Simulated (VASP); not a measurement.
# LiHPd (P4/mmm) in VASP: further runs

Runs on LiHPd. Level: r2SCAN+D4. Tasks: single point.

Program: VASP 6.6.1. These are calculated values, not measurements. Logs are shortened: lines on timing, memory, paths and dates and some standing lists are left out, and cuts for length are marked.

### 1 The cell of the first run

It takes space group P4/mmm (No. 123, tetragonal). Conventional cell: a = 2.723 Å, b = 2.723 Å, c = 3.825 Å, α = 90.00°, β = 90.00°, γ = 90.00°. Within 2.5 Å of Li (site symmetry 4/mmm) lie 2 H at 1.91 Å. Within 2.5 Å of H (site symmetry 4/mmm) lie 2 Li at 1.91 Å and 4 Pd at 1.93 Å. Within 2.6 Å of Pd (site symmetry 4/mmm) lie 4 H at 1.93 Å.

### 2 Single point, r2SCAN+D4

Input file POSCAR:

```
LiHPd
1.0
    2.7227272628      0.0000000000      0.0000000000
    0.0000000000      2.7227272628      0.0000000000
    0.0000000000      0.0000000000      3.8246127380
Li H Pd
1 1 1
Direct
    0.5000000000      0.5000000000      0.5000000000
    0.5000000000      0.5000000000      0.0000000000
    0.0000000000      0.0000000000      0.0000000000
```

Input file INCAR.step1:

```
SYSTEM = LiHPd
ALGO = Normal ; EDIFF = 1E-4
ENCUT = 520 ; GGA = PE
ISMEAR = 1 ; LASPH = .TRUE.
LCHARG = .FALSE. ; LREAL = .FALSE.
LWAVE = .TRUE. ; NBANDS = 14
NELM = 80 ; PREC = Accurate
SIGMA = 0.05
```

Input file INCAR.step2:

```
SYSTEM = LiHPd
ALGO = Normal ; EDIFF = 1E-6
ENCUT = 520 ; ISIF = 2
ISMEAR = 1 ; ISTART = 1
IVDW = 13 ; LASPH = .TRUE.
LCHARG = .FALSE. ; LMIXTAU = .TRUE.
LREAL = .FALSE. ; LWAVE = .FALSE.
METAGGA = R2SCAN ; NBANDS = 14
NELM = 80 ; PREC = Accurate
SIGMA = 0.05 ; VDW_A1 = 0.51559235
VDW_A2 = 5.77342911 ; VDW_S6 = 1.0
VDW_S8 = 0.6018749
```

Input file KPOINTS:

```
k-points
0
G
  8 8 6
  0 0 0
```

Potentials or basis: VASP PAW PBE potentials, release 64 (Li_sv, H, Pd).

Run with:

```sh
$ cat potpaw_PBE.64/Li_sv/POTCAR potpaw_PBE.64/H/POTCAR potpaw_PBE.64/Pd/POTCAR > POTCAR
$ cp INCAR.step1 INCAR
$ mpirun -np 1 vasp_std > vasp.out
$ cp INCAR.step2 INCAR
$ mpirun -np 1 vasp_std > vasp.out
```

OUTCAR:

```text
SYSTEM = LiHPd
   EDIFF = 1E-6
   ENCUT = 520
   ISIF = 2
   ISMEAR = 1
   ISTART = 1
   IVDW = 13
   LASPH = .TRUE.
   LREAL = .FALSE.
   METAGGA = R2SCAN
   NELM = 80
   PREC = Accurate

 ion  position               nearest neighbor table
   1  0.500  0.500  0.500-   3 2.71   3 2.71   3 2.71   3 2.71   3 2.71   3 2.71   3 2.71   3 2.71

   2  0.500  0.500  0.000-   3 1.93   3 1.93   3 1.93   3 1.93
   3  0.000  0.000  0.000-   2 1.93   2 1.93   2 1.93   2 1.93   1 2.71   1 2.71   1 2.71   1 2.71
                             1 2.71   1 2.71   1 2.71   1 2.71

  LATTYP: Found a simple tetragonal cell.
 ALAT       =     2.7227272628
 C/A-ratio  =     1.4046991743

  Lattice vectors:

 A1 = (   2.7227272628,   0.0000000000,   0.0000000000)
 A2 = (   0.0000000000,   2.7227272628,   0.0000000000)
 A3 = (   0.0000000000,   0.0000000000,   3.8246127380)

Analysis of symmetry for initial positions (statically):
=====================================================================
 Subroutine PRICEL returns:
 Original cell was already a primitive cell.

 Routine SETGRP: Setting up the symmetry group for a
 simple tetragonal supercell.

 Subroutine GETGRP returns: Found 16 space group operations
 (whereof 16 operations were pure point group operations)
 out of a pool of 16 trial point group operations.

The static configuration has the point symmetry D_4h.

Analysis of symmetry for dynamics (positions and initial velocities):
=====================================================================
 Subroutine PRICEL returns:
 Original cell was already a primitive cell.

 Routine SETGRP: Setting up the symmetry group for a
 simple tetragonal supercell.

 Subroutine GETGRP returns: Found 16 space group operations
 (whereof 16 operations were pure point group operations)
 out of a pool of 16 trial point group operations.

The dynamic configuration has the point symmetry D_4h.

 Subroutine INISYM returns: Found 16 space group operations
 (whereof 16 operations are pure point group operations),
 and found     1 'primitive' translations

----------------------------------------------------------------------------------------

                                     Primitive cell

  volume of cell :      28.3528

  direct lattice vectors                    reciprocal lattice vectors
     2.722727263  0.000000000  0.000000000     0.367278799  0.000000000  0.000000000
     0.000000000  2.722727263  0.000000000     0.000000000  0.367278799  0.000000000
     0.000000000  0.000000000  3.824612738     0.000000000  0.000000000  0.261464380

  length of vectors
     2.722727263  2.722727263  3.824612738     0.367278799  0.367278799  0.261464380

  position of ions in fractional coordinates (direct lattice)
     0.500000000  0.500000000  0.500000000
     0.500000000  0.500000000  0.000000000
     0.000000000  0.000000000  0.000000000

  ion indices of the primitive-cell ions
   primitive index   ion index
                 1           1
                 2           2
                 3           3

----------------------------------------------------------------------------------------

 KPOINTS: k-points

Automatic generation of k-mesh.
 Grid dimensions read from file:
 generate k-points for:    8    8    6

 Generating k-lattice:

  Cartesian coordinates                     Fractional coordinates (reciprocal lattice)
     0.045909850  0.000000000  0.000000000     0.125000000  0.000000000  0.000000000
     0.000000000  0.045909850  0.000000000     0.000000000  0.125000000  0.000000000
     0.000000000  0.000000000  0.043577397     0.000000000  0.000000000  0.166666667

  Length of vectors
     0.045909850  0.045909850  0.043577397

  Shift w.r.t. Gamma in fractional coordinates (k-lattice)
     0.000000000  0.000000000  0.000000000

 Subroutine IBZKPT returns following result:
 ===========================================

 Found     60 irreducible k-points:

 Following reciprocal coordinates:
            Coordinates               Weight
  0.000000  0.000000  0.000000      1.000000
  0.125000  0.000000  0.000000      4.000000
  0.250000  0.000000  0.000000      4.000000
  0.375000  0.000000  0.000000      4.000000
  0.500000  0.000000  0.000000      2.000000
  0.125000  0.125000  0.000000      4.000000
[... 16 lines left out ...]
  0.375000  0.125000  0.166667     16.000000
  0.500000  0.125000  0.166667      8.000000
 [... further k-points ...]
   k-points           NKPTS =     60   k-points in BZ     NKDIM =     60   number of bands    NBANDS=     14
   number of dos      NEDOS =    301   number of ions     NIONS =      3
   total plane-waves  NPLWV =  11200
   dimension x,y,z NGX =    20 NGY =   20 NGZ =   28
   dimension x,y,z NGXF=    40 NGYF=   40 NGZF=   56
   ions per type =               1   1   1
   NGX,Y,Z   is equivalent  to a cutoff of  12.21, 12.21, 12.17 a.u.
   NGXF,Y,Z  is equivalent  to a cutoff of  24.42, 24.42, 24.34 a.u.
 SYSTEM =  LiHPd
   PREC   = accura    normal or accurate (medium, high low for compatibility)
   ISTART =      1    job   : 0-new  1-cont  2-samecut
   ICHARG =      0    charge: 1-file 2-atom 10-const
   ISPIN  =      1    spin polarized calculation?
   LNONCOLLINEAR =      F non collinear calculations
   LSORBIT =      F    spin-orbit coupling
   LASPH  =      T    aspherical Exc in radial PAW
   ENCUT  =  520.0 eV  38.22 Ry    6.18 a.u.   5.06  5.06  7.11*2*pi/ulx,y,z
   NELM   =     80;   NELMIN=  2; NELMDL=  0     # of ELM steps
   EDIFF  = 0.1E-05   stopping-criterion for ELM
   LREAL  =      F    real-space projection
   EDIFFG = 0.1E-04   stopping-criterion for IOM
   NSW    =      0    number of steps for IOM
   IBRION =     -1    ionic relax: 0-MD 1-quasi-New 2-CG
   NFREE  =      0    steps in history (QN), initial steepest desc. (CG)
   ISIF   =      2    stress and relaxation
   ISYM   =      2    0-nonsym 1-usesym 2-fastsym
   POTIM  = 0.5000    time-step for ionic-motion
   TEBEG  =    0.0;   TEEND  =   0.0 temperature during run
   PSTRESS=    0.0 pullay stress
   NELECT =      14.0000    total number of electrons
   NUPDOWN=      -1.0000    fix difference up-down
   EMIN   =  10.00;   EMAX   =-10.00  energy-range for DOS
   EFERMI =   0.00;   METHOD = LEGACY
   ISMEAR =     1;   SIGMA  =   0.05  broadening in eV -4-tet -1-fermi 0-gaus
   EFERMI_NEDOS =   21; number of points for ismear=-14 and -15
   IALGO  =     38    algorithm
   IMIX   =      4    mixing-type and parameters
     AMIX     =   0.40;   BMIX     =  1.00
     AMIX_MAG =   1.60;   BMIX_MAG =  1.00
  volume/ion in A,a.u.               =       9.45        63.78
  Fermi-wavevector in a.u.,A,eV,Ry     =   1.293954  2.445219 22.780475  1.674318
  Thomas-Fermi vector in A             =   2.425567
   LORBIT       =      0    0 simple, 1 ext, 2 COOP (PROOUT), +10 PAW based schemes
   METAGGA = R2SCAN    functional components
   LHFCALC =     F    Hartree Fock is set to
   AEXX    =    0.0000 exact exchange contribution
   IVDW    =    13    specifies the selected vdW correction
   LEPSILON=     F    determine dielectric tensor
   LRPA    =     F    only Hartree local field effects (RPA)
 non-spin polarized calculation
 Methfessel and Paxton  Order N= 1 SIGMA  =   0.05
  energy-cutoff  :      520.00
  volume of cell :       28.35
 maximum number of plane-waves:       780
   NGX = 11   NGY = 11   NGZ = 15

 number of electron      14.0000012 magnetization

 Free energy of the ion-electron system (eV)
  ---------------------------------------------------
  ext. energy  EPLUGINS =         0.00000000
  ---------------------------------------------------
  free energy    TOTEN  =       -29.98459059 eV

  energy without entropy =      -29.98413535  energy(sigma->0) =      -29.98443885

 E-fermi :   7.0088     XC(G=0): -11.9851

 val. band max:        6.8707220424   @ k =   0.5000   0.2500   0.5000
 cond. band min:       7.0124500384   @ k =   0.3750   0.3750   0.3333
 fundamental gap:      0.1417279961
 Fermi energy:         7.0088412501

 k-point     1 :       0.0000    0.0000    0.0000
  band No.  band energies     occupation
      1     -40.6890      2.00000
      2      -3.1952      2.00000
      3       1.6075      2.00000
      4       2.1593      2.00000
      5       4.7461      2.00000
      6       4.7461      2.00000
      7       5.2898      2.00000
      8       8.5358      0.00000
      9      13.1248      0.00000
     10      18.3168      0.00000
     11      18.3168      0.00000
     12      23.4584      0.00000
     13      23.5410      0.00000
     14      27.2592      0.00000

 k-point     2 :       0.1250    0.0000    0.0000
  band No.  band energies     occupation
      1     -40.6856      2.00000
      2      -2.8211      2.00000
      3       1.8030      2.00000
      4       2.2568      2.00000
      5       4.1839      2.00000
      6       4.7773      2.00000
      7       5.0198      2.00000
      8       9.3567      0.00000
      9      12.3952      0.00000
     10      16.9814      0.00000
     11      18.8714      0.00000
     12      22.1771      0.00000
     13      25.8337      0.00000
     14      25.9187      0.00000

 k-point     3 :       0.2500    0.0000    0.0000
  band No.  band energies     occupation
      1     -40.6774      2.00000
      2      -1.7776      2.00000
      3       2.2249      2.00000
      4       2.5046      2.00000
      5       3.2399      2.00000
      6       4.4280      2.00000
      7       4.8535      2.00000
      8      10.5414      0.00000
      9      11.1292      0.00000
     10      15.5780      0.00000
     11      20.3296      0.00000
     12      20.3815      0.00000
     13      22.4801      0.00000
     14      27.3116      0.00000
[... 324 lines left out ...]
 k-point    23 :       0.3750    0.1250    0.1667
  band No.  band energies     occupation
      1     -40.6660      2.00000
      2      -0.4370      2.00000
      3       2.4739      2.00000
      4       2.5110      2.00000
      5       3.2041      2.00000
      6       4.3856      2.00000
      7       4.5440      2.00000
      8       8.9558      0.00000
      9      12.9609      0.00000
     10      14.8250      0.00000
     11      17.7472      0.00000
     12      21.0372      0.00000
     13      23.0735      0.00000
     14      23.8542      0.00000

 k-point    24 :       0.5000    0.1250    0.1667
  band No.  band energies     occupation
      1     -40.6627      2.00000
      2       0.1842      2.00000
      3       2.1953      2.00000
      4       2.3084      2.00000
      5       3.2827      2.00000
      6       4.5967      2.00000
      7       4.7370      2.00000
      8       8.3017      0.00000
      9      13.9798      0.00000
     10      14.1136      0.00000
     11      17.0601      0.00000
     12      21.7736      0.00000
     13      22.7954      0.00000
     14      23.2106      0.00000

 [... further k-points ...]

------------------------ aborting loop because EDIFF is reached ----------------------------------------

  DFT-D4 for vdW energy calculation

  Edisp (eV):   -0.27688

  FORCE on cell =-STRESS in cart. coord.  units (eV):
  Direction    XX          YY          ZZ          XY          YZ          ZX
  --------------------------------------------------------------------------------------
  -------------------------------------------------------------------------------------
  Total       1.31363     1.31363     0.31468     0.00000    -0.00000     0.00000
  in kB      74.23168    74.23168    17.78222     0.00000    -0.00000     0.00000
  external pressure =       55.42 kB  Pullay stress =        0.00 kB

 VOLUME and BASIS-vectors are now :
 -----------------------------------------------------------------------------
  energy-cutoff  :      520.00
  volume of cell :       28.35
      direct lattice vectors                 reciprocal lattice vectors
     2.722727263  0.000000000  0.000000000     0.367278799  0.000000000  0.000000000
     0.000000000  2.722727263  0.000000000     0.000000000  0.367278799  0.000000000
     0.000000000  0.000000000  3.824612738     0.000000000  0.000000000  0.261464380

 POSITION                                       TOTAL-FORCE (eV/Angst)
 -----------------------------------------------------------------------------------
      1.36136      1.36136      1.91231         0.000000      0.000000      0.000000
      1.36136      1.36136      0.00000         0.000000      0.000000      0.000000
      0.00000      0.00000      0.00000         0.000000      0.000000      0.000000
 -----------------------------------------------------------------------------------
    total drift:                               -0.000000      0.000000      0.000000

  FREE ENERGIE OF THE ION-ELECTRON SYSTEM (eV)
  ---------------------------------------------------
  free  energy   TOTEN  =       -30.2614706695 eV

  energy  without entropy=      -30.2610154217  energy(sigma->0) =      -30.26131892
```

Run time: 72 s. Hardware: 1 thread of AMD EPYC 7R43 (Zen 3), shared host; peak memory 0.12 GiB.

Results:

- Free energy: -30.2615 eV
- Band gap on the k mesh: zero (bands 7 and 8 overlap by 6.45 eV)
- Dispersion energy per atom: -0.092 eV

Caveat: the cutoff is under 1.25 times the usual one of these potentials, so pressure, stress and relaxed cells hold a basis-set (Pulay) error; the PAW data sets were made with another functional, which shifts forces and pressure a little.

[end of part 1 of 3]
